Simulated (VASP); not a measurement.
# BaNi2P2 (I4/mmm) in VASP: notebook

The runs below take BaNi2P2 through single point, with PBEsol.

Everything below comes from runs of VASP 6.6.1. Logs are shortened: lines on timing, memory, paths and dates and some standing lists are left out, and cuts for length are marked.

## (1) The cell of the first run

It takes space group I4/mmm (No. 139, tetragonal). The conventional cell has a = 3.702 Å, b = 3.702 Å, c = 11.334 Å, α = 90.00°, β = 90.00°, γ = 90.00°. Within 4.1 Å of Ba (site symmetry 4/mmm) lie 10 P at 3.11 to 3.98 Å and 8 Ni at 3.38 Å and 4 Ba at 3.70 Å. Within 2.9 Å of Ni (site symmetry -4m2) lie 4 P at 2.18 Å and 4 Ni at 2.62 Å. Within 2.9 Å of P (site symmetry 4mm) lie 4 Ni at 2.18 Å.

## (2) Single point, PBEsol (15.53 Å³/atom)

The input, INCAR:

```
  ALGO = Normal
  EDIFF = 1E-6
  ENCUT = 520
  GGA = PS
  ISIF = 2
  ISMEAR = 0
  LASPH = True
  LCHARG = False
  LREAL = False
  LWAVE = False
  NBANDS = 28
  NELM = 80
  PREC = Accurate
  SIGMA = 0.1
```

The input, KPOINTS:

```
k-points
0
Gamma
  12 12 12
```

The input, POSCAR:

```
BaNi2P2
1.0
   -1.8509586459      1.8509586459      5.6670949135
    1.8509586459     -1.8509586459      5.6670949135
    1.8509586459      1.8509586459     -5.6670949135
Ba Ni P
1 2 2
Direct
    0.0000000000      0.0000000000      0.0000000000
    0.7500000000      0.2500000000      0.5000000000
    0.2500000000      0.7500000000      0.5000000000
    0.6489190521      0.6489190521      0.0000000000
    0.3510809479      0.3510809479      0.0000000000
```

Potentials or basis: VASP PAW PBE potentials, release 64 (Ba_sv, Ni, P).

On the command line:

```sh
$ cat potpaw_PBE.64/Ba_sv/POTCAR potpaw_PBE.64/Ni/POTCAR potpaw_PBE.64/P/POTCAR > POTCAR
$ mpirun -np 1 vasp_std > vasp.out
```

OUTCAR:

```text
EDIFF = 1E-6
   ENCUT = 520
   GGA = PS
   ISIF = 2
   ISMEAR = 0
   LASPH = True
   LREAL = False
   NELM = 80
   PREC = Accurate

 ion  position               nearest neighbor table
   1  0.000  0.000  0.000-   4 3.11   4 3.11   4 3.11   5 3.11   4 3.11   5 3.11   5 3.11   5 3.11
                             2 3.38   3 3.38   2 3.38   3 3.38   2 3.38   2 3.38   3 3.38   3 3.38
   2  0.750  0.250  0.500-   5 2.18   4 2.18   5 2.18   4 2.18   3 2.62   3 2.62   3 2.62   3 2.62
                             1 3.38   1 3.38   1 3.38   1 3.38
   3  0.250  0.750  0.500-   5 2.18   4 2.18   5 2.18   4 2.18   2 2.62   2 2.62   2 2.62   2 2.62
                             1 3.38   1 3.38   1 3.38   1 3.38
   4  0.649  0.649  0.000-   3 2.18   2 2.18   2 2.18   3 2.18   1 3.11   1 3.11   1 3.11   1 3.11

   5  0.351  0.351  0.000-   2 2.18   3 2.18   3 2.18   2 2.18   1 3.11   1 3.11   1 3.11   1 3.11

  LATTYP: Found a body centered tetragonal cell.
 ALAT       =     3.7019172918
 C/A-ratio  =     3.0617080106

  Lattice vectors:

 A1 = (  -1.8509586459,   1.8509586459,   5.6670949135)
 A2 = (   1.8509586459,  -1.8509586459,   5.6670949135)
 A3 = (   1.8509586459,   1.8509586459,  -5.6670949135)

Analysis of symmetry for initial positions (statically):
=====================================================================
 Subroutine PRICEL returns:
 Original cell was already a primitive cell.

 Routine SETGRP: Setting up the symmetry group for a
 body centered tetragonal supercell.

 Subroutine GETGRP returns: Found 16 space group operations
 (whereof 16 operations were pure point group operations)
 out of a pool of 16 trial point group operations.

The static configuration has the point symmetry D_4h.

Analysis of symmetry for dynamics (positions and initial velocities):
=====================================================================
 Subroutine PRICEL returns:
 Original cell was already a primitive cell.

 Routine SETGRP: Setting up the symmetry group for a
 body centered tetragonal supercell.

 Subroutine GETGRP returns: Found 16 space group operations
 (whereof 16 operations were pure point group operations)
 out of a pool of 16 trial point group operations.

The dynamic configuration has the point symmetry D_4h.

 Subroutine INISYM returns: Found 16 space group operations
 (whereof 16 operations are pure point group operations),
 and found     1 'primitive' translations

----------------------------------------------------------------------------------------

                                     Primitive cell

  volume of cell :      77.6630

  direct lattice vectors                    reciprocal lattice vectors
    -1.850958646  1.850958646  5.667094913     0.000000000  0.270130292  0.088228626
     1.850958646 -1.850958646  5.667094913     0.270130292  0.000000000  0.088228626
     1.850958646  1.850958646 -5.667094913     0.270130292  0.270130292  0.000000000

  length of vectors
     6.242440274  6.242440274  6.242440274     0.284173653  0.284173653  0.382021923

  position of ions in fractional coordinates (direct lattice)
     0.000000000  0.000000000  0.000000000
     0.750000000  0.250000000  0.500000000
     0.250000000  0.750000000  0.500000000
     0.648919052  0.648919052  0.000000000
     0.351080948  0.351080948  0.000000000

  ion indices of the primitive-cell ions
   primitive index   ion index
                 1           1
                 2           2
                 3           3
                 4           4
                 5           5

----------------------------------------------------------------------------------------

 KPOINTS: k-points

Automatic generation of k-mesh.
 Grid dimensions read from file:
 generate k-points for:   12   12   12

 Generating k-lattice:

  Cartesian coordinates                     Fractional coordinates (reciprocal lattice)
     0.000000000  0.022510858  0.007352386     0.083333333  0.000000000  0.000000000
     0.022510858  0.000000000  0.007352386     0.000000000  0.083333333  0.000000000
     0.022510858  0.022510858  0.000000000     0.000000000  0.000000000  0.083333333

  Length of vectors
     0.023681138  0.023681138  0.031835160

  Shift w.r.t. Gamma in fractional coordinates (k-lattice)
     0.000000000  0.000000000  0.000000000

 Subroutine IBZKPT returns following result:
 ===========================================

 Found    163 irreducible k-points:

 Following reciprocal coordinates:
            Coordinates               Weight
  0.000000  0.000000  0.000000      1.000000
  0.083333 -0.000000  0.000000      8.000000
  0.166667  0.000000  0.000000      8.000000
  0.250000 -0.000000  0.000000      8.000000
  0.333333 -0.000000  0.000000      8.000000
  0.416667  0.000000  0.000000      8.000000
[... 16 lines left out ...]
  0.500000  0.166667  0.000000     16.000000
 -0.416667  0.166667 -0.000000     16.000000
 [... further k-points ...]
   k-points           NKPTS =    163   k-points in BZ     NKDIM =    163   number of bands    NBANDS=     28
   number of dos      NEDOS =    301   number of ions     NIONS =      5
   total plane-waves  NPLWV = 110592
   dimension x,y,z NGX =    48 NGY =   48 NGZ =   48
   dimension x,y,z NGXF=    96 NGYF=   96 NGZF=   96
   ions per type =               1   2   2
   NGX,Y,Z   is equivalent  to a cutoff of  12.78, 12.78, 12.78 a.u.
   NGXF,Y,Z  is equivalent  to a cutoff of  25.57, 25.57, 25.57 a.u.
 SYSTEM =  unknown system
   PREC   = accura    normal or accurate (medium, high low for compatibility)
   ISTART =      0    job   : 0-new  1-cont  2-samecut
   ICHARG =      2    charge: 1-file 2-atom 10-const
   ISPIN  =      1    spin polarized calculation?
   LNONCOLLINEAR =      F non collinear calculations
   LSORBIT =      F    spin-orbit coupling
   LASPH  =      T    aspherical Exc in radial PAW
   ENCUT  =  520.0 eV  38.22 Ry    6.18 a.u.  11.61 11.61 11.61*2*pi/ulx,y,z
   NELM   =     80;   NELMIN=  2; NELMDL= -5     # of ELM steps
   EDIFF  = 0.1E-05   stopping-criterion for ELM
   LREAL  =      F    real-space projection
   EDIFFG = 0.1E-04   stopping-criterion for IOM
   NSW    =      0    number of steps for IOM
   IBRION =     -1    ionic relax: 0-MD 1-quasi-New 2-CG
   NFREE  =      0    steps in history (QN), initial steepest desc. (CG)
   ISIF   =      2    stress and relaxation
   ISYM   =      2    0-nonsym 1-usesym 2-fastsym
   POTIM  = 0.5000    time-step for ionic-motion
   TEBEG  =    0.0;   TEEND  =   0.0 temperature during run
   PSTRESS=    0.0 pullay stress
   NELECT =      40.0000    total number of electrons
   NUPDOWN=      -1.0000    fix difference up-down
   EMIN   =  10.00;   EMAX   =-10.00  energy-range for DOS
   EFERMI =   0.00;   METHOD = LEGACY
   ISMEAR =     0;   SIGMA  =   0.10  broadening in eV -4-tet -1-fermi 0-gaus
   EFERMI_NEDOS =   21; number of points for ismear=-14 and -15
   IALGO  =     38    algorithm
   IMIX   =      4    mixing-type and parameters
     AMIX     =   0.40;   BMIX     =  1.00
     AMIX_MAG =   1.60;   BMIX_MAG =  1.00
  volume/ion in A,a.u.               =      15.53       104.82
  Fermi-wavevector in a.u.,A,eV,Ry     =   1.312271  2.479833 23.429982  1.722055
  Thomas-Fermi vector in A             =   2.442675
   LORBIT       =      0    0 simple, 1 ext, 2 COOP (PROOUT), +10 PAW based schemes
   GGA     = PS    functional components
   LHFCALC =     F    Hartree Fock is set to
   AEXX    =    0.0000 exact exchange contribution
   IVDW    =     0    specifies the selected vdW correction
   LEPSILON=     F    determine dielectric tensor
   LRPA    =     F    only Hartree local field effects (RPA)
 non-spin polarized calculation
 Gauss-broadening in eV      SIGMA  =   0.10
  energy-cutoff  :      520.00
  volume of cell :       77.66
 maximum number of plane-waves:      2116
   NGX = 23   NGY = 23   NGZ = 23

 number of electron      39.9999994 magnetization

 Free energy of the ion-electron system (eV)
  ---------------------------------------------------
  ext. energy  EPLUGINS =         0.00000000
  ---------------------------------------------------
  free energy    TOTEN  =       -29.60666544 eV

  energy without entropy =      -29.58767791  energy(sigma->0) =      -29.59717168

 E-fermi :   7.9235     XC(G=0): -11.6670

 val. band max:        7.9231762047   @ k =  -0.3333   0.4167   0.0833
 cond. band min:       7.9255734085   @ k =  -0.2500   0.3333   0.2500
 fundamental gap:      0.0023972038
 Fermi energy:         7.9235274525

 k-point     1 :       0.0000    0.0000    0.0000
  band No.  band energies     occupation
      1     -19.3452      2.00000
      2      -5.5106      2.00000
      3      -5.0756      2.00000
      4      -4.1989      2.00000
      5      -4.1989      2.00000
      6      -1.9049      2.00000
[... 20 lines left out ...]
     27      13.4587      0.00000
     28      13.8305      0.00000

 k-point     2 :       0.0833   -0.0000    0.0000
  band No.  band energies     occupation
      1     -19.3348      2.00000
      2      -5.5269      2.00000
      3      -5.0981      2.00000
      4      -4.1850      2.00000
      5      -4.1662      2.00000
      6      -1.9711      2.00000
[... 20 lines left out ...]
     27      13.7414      0.00000
     28      13.8472      0.00000

 k-point     3 :       0.1667    0.0000    0.0000
  band No.  band energies     occupation
      1     -19.3062      2.00000
      2      -5.5729      2.00000
      3      -5.2082      2.00000
      4      -4.1463      2.00000
      5      -3.9922      2.00000
      6      -2.1575      2.00000
[... 20 lines left out ...]
     27      13.7566      0.00000
     28      14.0860      0.00000

 k-point     4 :       0.2500   -0.0000    0.0000
  band No.  band energies     occupation
      1     -19.2665      2.00000
      2      -5.7497      2.00000
      3      -5.2471      2.00000
      4      -4.0924      2.00000
      5      -3.6774      2.00000
      6      -2.4257      2.00000
[... 578 lines left out ...]
     27      13.5919      0.00000
     28      14.4281      0.00000

 k-point    23 :       0.5000    0.1667    0.0000
  band No.  band energies     occupation
      1     -19.1503      2.00000
      2      -6.1348      2.00000
      3      -4.7791      2.00000
      4      -4.4065      2.00000
      5      -3.3117      2.00000
      6      -2.6051      2.00000
[... 20 lines left out ...]
     27      13.7052      0.00000
     28      14.4907      0.00000

 k-point    24 :      -0.4167    0.1667   -0.0000
  band No.  band energies     occupation
      1     -19.1613      2.00000
      2      -6.0748      2.00000
      3      -4.7977      2.00000
      4      -4.4423      2.00000
      5      -3.1992      2.00000
      6      -2.7589      2.00000
[... 20 lines left out ...]
     27      13.8365      0.00000
     28      14.3574      0.00000

 [... further k-points ...]

------------------------ aborting loop because EDIFF is reached ----------------------------------------

  FORCE on cell =-STRESS in cart. coord.  units (eV):
  Direction    XX          YY          ZZ          XY          YZ          ZX
  --------------------------------------------------------------------------------------
  -------------------------------------------------------------------------------------
  Total        7.7350612      7.7350612      7.4750579      0.0000000      0.0000000      0.0000000
  in kB      159.5733733    159.5733733    154.2095363      0.0000000      0.0000000      0.0000000
  external PRESSURE =     157.7854276 kB  Pullay stress =       0.0000000 kB

 VOLUME and BASIS-vectors are now :
 -----------------------------------------------------------------------------
  energy-cutoff  :      520.00
  volume of cell :       77.66
      direct lattice vectors                 reciprocal lattice vectors
    -1.850958646  1.850958646  5.667094913     0.000000000  0.270130292  0.088228626
     1.850958646 -1.850958646  5.667094913     0.270130292  0.000000000  0.088228626
     1.850958646  1.850958646 -5.667094913     0.270130292  0.270130292  0.000000000

 POSITION                                       TOTAL-FORCE (eV/Angst)
 -----------------------------------------------------------------------------------
      0.00000      0.00000      0.00000         0.000000      0.000000      0.000000
      0.00000      1.85096      2.83355         0.000000      0.000000      0.000000
      1.85096      0.00000      2.83355         0.000000      0.000000      0.000000
      0.00000      0.00000      7.35497        -0.000000     -0.000000      0.093725
      0.00000      0.00000      3.97922         0.000000      0.000000     -0.093725
 -----------------------------------------------------------------------------------
    total drift:                                0.000000     -0.000000      0.000000

  FREE ENERGIE OF THE ION-ELECTRON SYSTEM (eV)
  ---------------------------------------------------
  free  energy   TOTEN  =       -29.6066654419 eV

  energy  without entropy=      -29.5876779134  energy(sigma->0) =      -29.59717168
```

It took 6.3 min on 1 thread of Intel Xeon 6975P-C (Granite Rapids), shared host; peak memory 0.58 GiB.

Results:

- Free energy: -29.6067 eV
- Pressure: 15.8 GPa
- Largest force: 0.094 eV/Å
- Band gap on the k mesh: zero (bands 20 and 21 overlap by 1.22 eV)

Forces in eV/Å, atoms in the order of the input:
```
Ba   0.000  0.000  0.000
Ni   0.000  0.000  0.000
Ni   0.000  0.000  0.000
P    0.000  0.000  0.094
P    0.000  0.000 -0.094
```

Levels at points of the mesh, in eV from the Fermi level:
| k point | band 16 | band 17 | band 18 | band 19 | band 20 | band 21 | band 22 | band 23 | band 24 | band 25 |
| --- | --- | --- | --- | --- | --- | --- | --- | --- | --- | --- |
| (0.00, 0.00, 0.00) | -1.83 | -1.47 | -1.47 | -1.04 | 0.00 | 2.15 | 2.15 | 2.86 | 3.72 | 4.56 |
| (0.50, 0.00, 0.00) | -2.61 | -2.18 | -2.07 | 0.17 | 0.23 | 0.45 | 1.21 | 2.63 | 3.58 | 3.75 |
| (0.50, 0.50, 0.00) | -2.23 | -2.08 | -2.08 | -1.60 | -1.12 | -0.74 | -0.56 | 3.83 | 4.46 | 6.35 |
| (0.50, 0.50, 0.50) | -1.25 | -1.11 | -1.11 | -1.04 | -0.50 | 0.59 | 1.76 | 1.76 | 3.41 | 4.46 |

Caveat: the cell stands under pressure; the PAW data sets were made with another functional, which shifts forces and pressure a little; spin-orbit coupling is left out, which moves the levels of the heavy elements. Spin polarisation is off, so any magnetic state and its effect on volume and gap are missing.

(Part 1 of 3 ends here.)
